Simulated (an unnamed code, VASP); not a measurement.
# Cross-check of HfS2 between VASP and the unnamed code

One calculation is typed for both programs; each brings its own data sets. How far apart do they land? The cell is taken from a series of runs on this material, whose earlier steps may have relaxed, scaled, displaced or heated it; both programs get it as it stands.

Program: the unnamed code. Level of theory: plane waves, with VASP 6.6.1 beside it; PBE with D3(BJ). Results are calculated unless marked as measured.

## Step 1: The structure

It takes space group P-3m1 (No. 164, trigonal). The conventional cell has a = 3.498 Å, b = 3.498 Å, c = 5.825 Å, α = 90.00°, β = 90.00°, γ = 120.00°. Nearest to S lie 3 Hf at 2.52 Å. Nearest to Hf lie 6 S at 2.52 Å. Farther neighbours and most contacts between anions are not listed.

## Step 2: VASP: zone-centre phonons, PBE with D3(BJ)

Second derivatives magnify differences that forces hide, and they need a tight electronic threshold.

Lines of VASP's logs that name or quote its potential files are left out.

INCAR reads:

```
SYSTEM = HfS2
PREC = Accurate
ENCUT = 500
EDIFF = 1E-08
NELM = 120
ISMEAR = 0
SIGMA = 0.01
LREAL = .FALSE.
ALGO = Normal
GGA = PE
IVDW = 12
NBANDS = 17
LASPH = .TRUE.
LORBIT = 11
LWAVE = .FALSE.
LCHARG = .FALSE.
ISIF = 2
IBRION = 6
NFREE = 2
POTIM = 0.015
NSW = 1
GGA_COMPAT = .FALSE.
EFERMI = MIDGAP
KPAR = 2
```

POSCAR reads:

```
HfS2
1.0
    3.4975065382      0.0000000000      0.0000000000
   -1.7487532691      3.0289295120      0.0000000000
    0.0000000000      0.0000000000      5.8247136929
S Hf
2 1
Direct
    0.6666666667      0.3333333333      0.7417339041
    0.3333333333      0.6666666667      0.2582660959
    0.0000000000      0.0000000000      0.0000000000
```

KPOINTS reads:

```
Automatic mesh
0
Gamma
12 12 8
0 0 0
```

Potentials, in the order of the species: S and Hf_pv (PBE family, release 64).

Run with:

```console
$ mpirun -np 2 vasp_std
```

Numbers of over 12 decimals in the logs are rounded to 6 here.

Log:

```text
[banner, memory and clock lines left out]
running    2 mpi-ranks, on    1 nodes
 distrk:  each k-point on    1 cores,    2 groups
 distr:  one band on    1 cores,    1 groups

 POSCAR found type information on POSCAR S Hf
 POSCAR found :  2 types and       3 ions
 LDA part: xc-table for (Slater+PW92), standard interpolation
 POSCAR, INCAR and KPOINTS ok, starting setup
 FFT: planning ... GRIDC
 FFT: planning ... GRID_SOFT
 FFT: planning ... GRID
 WAVECAR not read
 entering main loop
       N       E                     dE             d eps       ncg     rms          rms(c)
DAV:   1     0.897584124781E+02    0.89758E+02   -0.10786E+04  4454   0.112E+03
DAV:   2    -0.194230128850E+02   -0.10918E+03   -0.10667E+03  5916   0.242E+02
DAV:   3    -0.242875349342E+02   -0.48645E+01   -0.48499E+01  5995   0.446E+01
DAV:   4    -0.243422398484E+02   -0.54705E-01   -0.54676E-01  6212   0.547E+00
DAV:   5    -0.243432907866E+02   -0.10509E-02   -0.10507E-02  6253   0.705E-01    0.540E+01
DAV:   6    -0.228524736163E+02    0.14908E+01   -0.42304E+00  5192   0.101E+01    0.392E+01
DAV:   7    -0.228125384885E+02    0.39935E-01   -0.17146E+00  5959   0.769E+00    0.327E+00
DAV:   8    -0.227541963084E+02    0.58342E-01   -0.23951E-01  5295   0.301E+00    0.203E+00
DAV:   9    -0.227493012368E+02    0.48951E-02   -0.39107E-02  5858   0.112E+00    0.530E-01
DAV:  10    -0.227495068013E+02   -0.20556E-03   -0.29817E-03  5685   0.317E-01    0.306E-01
DAV:  11    -0.227495995370E+02   -0.92736E-04   -0.43233E-04  5740   0.128E-01    0.339E-01
DAV:  12    -0.227495551135E+02    0.44424E-04   -0.14017E-04  5122   0.667E-02    0.580E-02
DAV:  13    -0.227495560758E+02   -0.96233E-06   -0.12549E-05  6216   0.213E-02    0.512E-03
DAV:  14    -0.227495563940E+02   -0.31817E-06   -0.12267E-06  5570   0.691E-03    0.470E-03
DAV:  15    -0.227495564426E+02   -0.48598E-07   -0.12086E-07  6044   0.211E-03    0.294E-03
DAV:  16    -0.227495564809E+02   -0.38354E-07   -0.32656E-08  5071   0.998E-04    0.947E-04
DAV:  17    -0.227495564689E+02    0.11991E-07   -0.11682E-09  2974   0.215E-04    0.988E-04
DAV:  18    -0.227495564709E+02   -0.19731E-08   -0.77564E-10  2983   0.171E-04
   1 F= -.23829309E+02 E0= -.23829309E+02  d E =0.000000E+00
[... from here on, the cycles between the ionic steps are left out ...]
   2 F= -.23828757E+02 E0= -.23828757E+02  d E =0.000000E+00
   3 F= -.23828757E+02 E0= -.23828757E+02  d E =0.000000E+00
   4 F= -.23829020E+02 E0= -.23829020E+02  d E =0.000000E+00
   5 F= -.23826966E+02 E0= -.23826966E+02  d E =0.000000E+00
   6 F= -.23828857E+02 E0= -.23828857E+02  d E =0.000000E+00
   7 F= -.23828857E+02 E0= -.23828857E+02  d E =0.000000E+00
   8 F= -.23827237E+02 E0= -.23827237E+02  d E =0.000000E+00
 Finite differences progress:
  Degree of freedom:   4/  4
  Displacement:        1/  2
  Total:               7/  8
 bond charge predicted
       N       E                     dE             d eps       ncg     rms          rms(c)
DAV:   1    -0.227346996730E+02    0.12783E-01   -0.26423E+00  4458   0.126E+01    0.107E+00
DAV:   2    -0.227475972795E+02   -0.12898E-01   -0.15086E-01  5427   0.270E+00    0.475E-01
DAV:   3    -0.227475833915E+02    0.13888E-04   -0.21768E-03  5999   0.390E-01    0.259E-01
DAV:   4    -0.227474897514E+02    0.93640E-04   -0.34772E-04  6218   0.110E-01    0.137E-01
DAV:   5    -0.227474811038E+02    0.86476E-05   -0.90200E-05  5688   0.686E-02    0.668E-02
DAV:   6    -0.227474822100E+02   -0.11063E-05   -0.85076E-06  5865   0.198E-02    0.360E-02
DAV:   7    -0.227474830875E+02   -0.87752E-06   -0.81542E-06  4972   0.148E-02    0.205E-02
DAV:   8    -0.227474826314E+02    0.45613E-06   -0.16880E-06  4933   0.727E-03    0.649E-03
DAV:   9    -0.227474826523E+02   -0.20928E-07   -0.22095E-07  5968   0.262E-03    0.278E-03
DAV:  10    -0.227474826574E+02   -0.50766E-08   -0.66359E-09  3153   0.608E-04
   9 F= -.23827237E+02 E0= -.23827237E+02  d E =0.000000E+00
 Finite differences progress:
  Degree of freedom:   4/  4
  Displacement:        2/  2
  Total:               8/  8
```

Parts of OUTCAR (step 2):

```text
ion  position               nearest neighbor table
   1  0.667  0.333  0.742-   3 2.52   3 2.52   3 2.52
   2  0.333  0.667  0.258-   3 2.52   3 2.52   3 2.52
   3  0.000  0.000  0.000-   1 2.52   2 2.52   1 2.52   2 2.52   1 2.52   2 2.52

  LATTYP: Found a hexagonal cell.
 ALAT       =     3.4975065382
 C/A-ratio  =     1.6653903658

 Subroutine GETGRP returns: Found 12 space group operations
 (whereof 12 operations were pure point group operations)

The static configuration has the point symmetry D_3d.

 Found    131 irreducible k-points:

   k-points           NKPTS =    131   k-points in BZ     NKDIM =    131   number of bands    NBANDS=     17

   dimension x,y,z NGX =    28 NGY =   28 NGZ =   42
   dimension x,y,z NGXF=    56 NGYF=   56 NGZF=   84

   ENCUT  =  500.0 eV  36.75 Ry    6.06 a.u.   6.38  6.38 10.62*2*pi/ulx,y,z

   NELECT =      22.0000    total number of electrons

 k-points in reciprocal lattice and weights: Automatic mesh
   0.00000000  0.00000000  0.00000000       0.001
   0.08333333  0.00000000  0.00000000       0.005
   0.16666667  0.00000000  0.00000000       0.005
   0.25000000 -0.00000000  0.00000000       0.005
   0.33333333  0.00000000  0.00000000       0.005
   0.41666667  0.00000000  0.00000000       0.005
   0.50000000 -0.00000000  0.00000000       0.003
   0.08333333  0.08333333  0.00000000       0.005
   0.16666667  0.08333333  0.00000000       0.010
[...]
0.33333333  0.25000000  0.50000000       0.010
   0.33333333  0.33333333  0.50000000       0.002

 Edisp (eV)   -1.07975

 average (electrostatic) potential at core
       1 -86.5699       2 -86.4965       3 -38.2147

 E-fermi :   4.4732

 k-point     1 :       0.0000    0.0000    0.0000
  band No.  band energies     occupation
    ...
      7       1.4892      2.00000
      8       1.4892      2.00000
      9       4.0640      2.00000
     10       4.1871      2.00000
     11       4.1871      2.00000
     12       6.1692      0.00000
     13       6.1692      0.00000
     14       6.3277      0.00000
     15       9.3655      0.00000
     16       9.3655      0.00000
    ...

 k-point     2 :       0.0833    0.0000    0.0000
  band No.  band energies     occupation
    ...
      7       1.3421      2.00000
      8       1.5317      2.00000
      9       3.5901      2.00000
     10       3.9497      2.00000
     11       4.0695      2.00000
     12       6.1229      0.00000
     13       6.4361      0.00000
     14       6.5082      0.00000
     15       9.1541      0.00000
     16       9.3810      0.00000
    ...

 k-point     3 :       0.1667    0.0000    0.0000
  band No.  band energies     occupation
    ...
      7       1.0434      2.00000
      8       1.6330      2.00000
      9       2.4168      2.00000
     10       3.5056      2.00000
     11       3.9025      2.00000
     12       5.8516      0.00000
     13       6.9187      0.00000
     14       6.9527      0.00000
     15       9.2784      0.00000
     16       9.5114      0.00000
    ...

 Edisp (eV)   -1.07975

  Total       1.94272     1.94272    -0.22008     0.00000     0.00000     0.00000
  in kB      50.44259    50.44259    -5.71436     0.00000     0.00000     0.00000
  external pressure =       31.72 kB  Pullay stress =        0.00 kB

  energy-cutoff  :      500.00
  volume of cell :       61.71
      direct lattice vectors                 reciprocal lattice vectors
     3.497506538  0.000000000  0.000000000     0.285917979  0.165074822  0.000000000
    -1.748753269  3.028929512  0.000000000     0.000000000  0.330149644  0.000000000
     0.000000000  0.000000000  5.824713693     0.000000000  0.000000000  0.171682258

 POSITION                                       TOTAL-FORCE (eV/Angst)
 -----------------------------------------------------------------------------------
      1.74875      1.00964      4.32039         0.000000     -0.000000     -0.070873
     -0.00000      2.01929      1.50433         0.000000      0.000000     -0.205503
      0.00000      0.00000     -0.01500        -0.000000     -0.000000      0.276376
 -----------------------------------------------------------------------------------
    total drift:                                0.000001      0.000000     -0.000031

  FREE ENERGIE OF THE ION-ELECTRON SYSTEM (eV)
  ---------------------------------------------------
  free  energy   TOTEN  =       -23.8272369046 eV

  energy  without entropy=      -23.8272369046  energy(sigma->0) =      -23.82723690

 Eigenvectors and eigenvalues of the dynamical matrix
 ----------------------------------------------------

   1 f  =   10.398217 THz    65.333923 2PiTHz  346.847179 cm-1    43.003550 meV
             X         Y         Z           dx          dy          dz
      1.748753  1.009643  4.320388    -0.000000    0.000000    0.707107
     -0.000000  2.019286  1.504326     0.000000   -0.000000   -0.707107
      0.000000  0.000000  0.000000     0.000000   -0.000000   -0.000000

   2 f  =    9.768711 THz    61.378618 2PiTHz  325.849109 cm-1    40.400122 meV
             X         Y         Z           dx          dy          dz
      1.748753  1.009643  4.320388    -0.000000    0.000000   -0.606482
     -0.000000  2.019286  1.504326    -0.000000    0.000000   -0.606482
      0.000000  0.000000  0.000000    -0.000000   -0.000000    0.514158

   3 f  =    7.712449 THz    48.458744 2PiTHz  257.259596 cm-1    31.896110 meV
             X         Y         Z           dx          dy          dz
      1.748753  1.009643  4.320388     0.000020   -0.707107    0.000000
     -0.000000  2.019286  1.504326    -0.000020    0.707107   -0.000000
      0.000000  0.000000  0.000000     0.000000    0.000000    0.000000

   4 f  =    7.712449 THz    48.458744 2PiTHz  257.259596 cm-1    31.896110 meV
             X         Y         Z           dx          dy          dz
      1.748753  1.009643  4.320388    -0.707107   -0.000020   -0.000000
     -0.000000  2.019286  1.504326     0.707107    0.000020    0.000000
      0.000000  0.000000  0.000000     0.000000   -0.000000   -0.000000

   5 f  =    4.548686 THz    28.580238 2PiTHz  151.727840 cm-1    18.811846 meV
             X         Y         Z           dx          dy          dz
      1.748753  1.009643  4.320388    -0.000009    0.606301   -0.000000
     -0.000000  2.019286  1.504326    -0.000009    0.606301   -0.000000
      0.000000  0.000000  0.000000     0.000007   -0.514585   -0.000000

   6 f  =    4.548686 THz    28.580238 2PiTHz  151.727840 cm-1    18.811846 meV
             X         Y         Z           dx          dy          dz
      1.748753  1.009643  4.320388     0.606301    0.000009   -0.000000
     -0.000000  2.019286  1.504326     0.606301    0.000009    0.000000
      0.000000  0.000000  0.000000    -0.514585   -0.000007   -0.000000

   7 f/i=    0.000326 THz     0.002047 2PiTHz    0.010868 cm-1     0.001347 meV
             X         Y         Z           dx          dy          dz
      1.748753  1.009643  4.320388     0.000000    0.000000    0.363564
     -0.000000  2.019286  1.504326     0.000000    0.000000    0.363564
      0.000000  0.000000  0.000000     0.000000    0.000000    0.857696

   8 f/i=    0.002417 THz     0.015186 2PiTHz    0.080620 cm-1     0.009996 meV
             X         Y         Z           dx          dy          dz
      1.748753  1.009643  4.320388     0.362718    0.028886   -0.000000
     -0.000000  2.019286  1.504326     0.362718    0.028886   -0.000000
      0.000000  0.000000  0.000000     0.854733    0.068068   -0.000000

   9 f/i=    0.002417 THz     0.015186 2PiTHz    0.080620 cm-1     0.009996 meV
             X         Y         Z           dx          dy          dz
      1.748753  1.009643  4.320388    -0.028886    0.362718   -0.000000
     -0.000000  2.019286  1.504326    -0.028886    0.362718   -0.000000
      0.000000  0.000000  0.000000    -0.068068    0.854733   -0.000000

 ELASTIC MODULI CONTR FROM IONIC RELAXATION (kBar)
 Direction    XX          YY          ZZ          XY          YZ          ZX
 --------------------------------------------------------------------------------
 XX        -496.6023   -287.6471   -703.6252     -0.0000    293.3563      0.0000
 YY        -287.6471   -496.6023   -703.6252      0.0000   -293.3563     -0.0000
 ZZ        -703.6252   -703.6252  -1262.5788     -0.0000     -0.0000      0.0000
 XY          -0.0000      0.0000     -0.0000   -104.4776      0.0000    293.3562
 YZ         293.3563   -293.3563     -0.0000      0.0000   -823.6974     -0.0000
 ZX           0.0000     -0.0000      0.0000    293.3562     -0.0000   -823.6965
 --------------------------------------------------------------------------------

 total charge
# of ion       s       p       d       tot
------------------------------------------
    1        1.347   2.431   0.000   3.778
    2        1.347   2.431   0.000   3.778
    3        0.319   6.572   1.513   8.404
--------------------------------------------------
tot          3.014  11.434   1.513  15.961

[... 3 further parts left out ...]
```

Levels, forces or a CONTCAR printed for this step are those of its last displaced cell, not of the structure at rest.

[end of part 1 of 2]

[Lines on the potential files, build, host, timing and source positions are cut from VASP's logs without a mark.]

[Logs are printed without paths, hosts, clocks, repeated set-up lines and the standing remarks that a program may print on its own settings, such as how far it seeks lower states.]

[Hosts, paths, dates, database ids (printed as entryN), source tags and the programs' standing remarks are cut or masked in the printed files.]

[VASP runs that did not converge can be left out without a line of their own.]
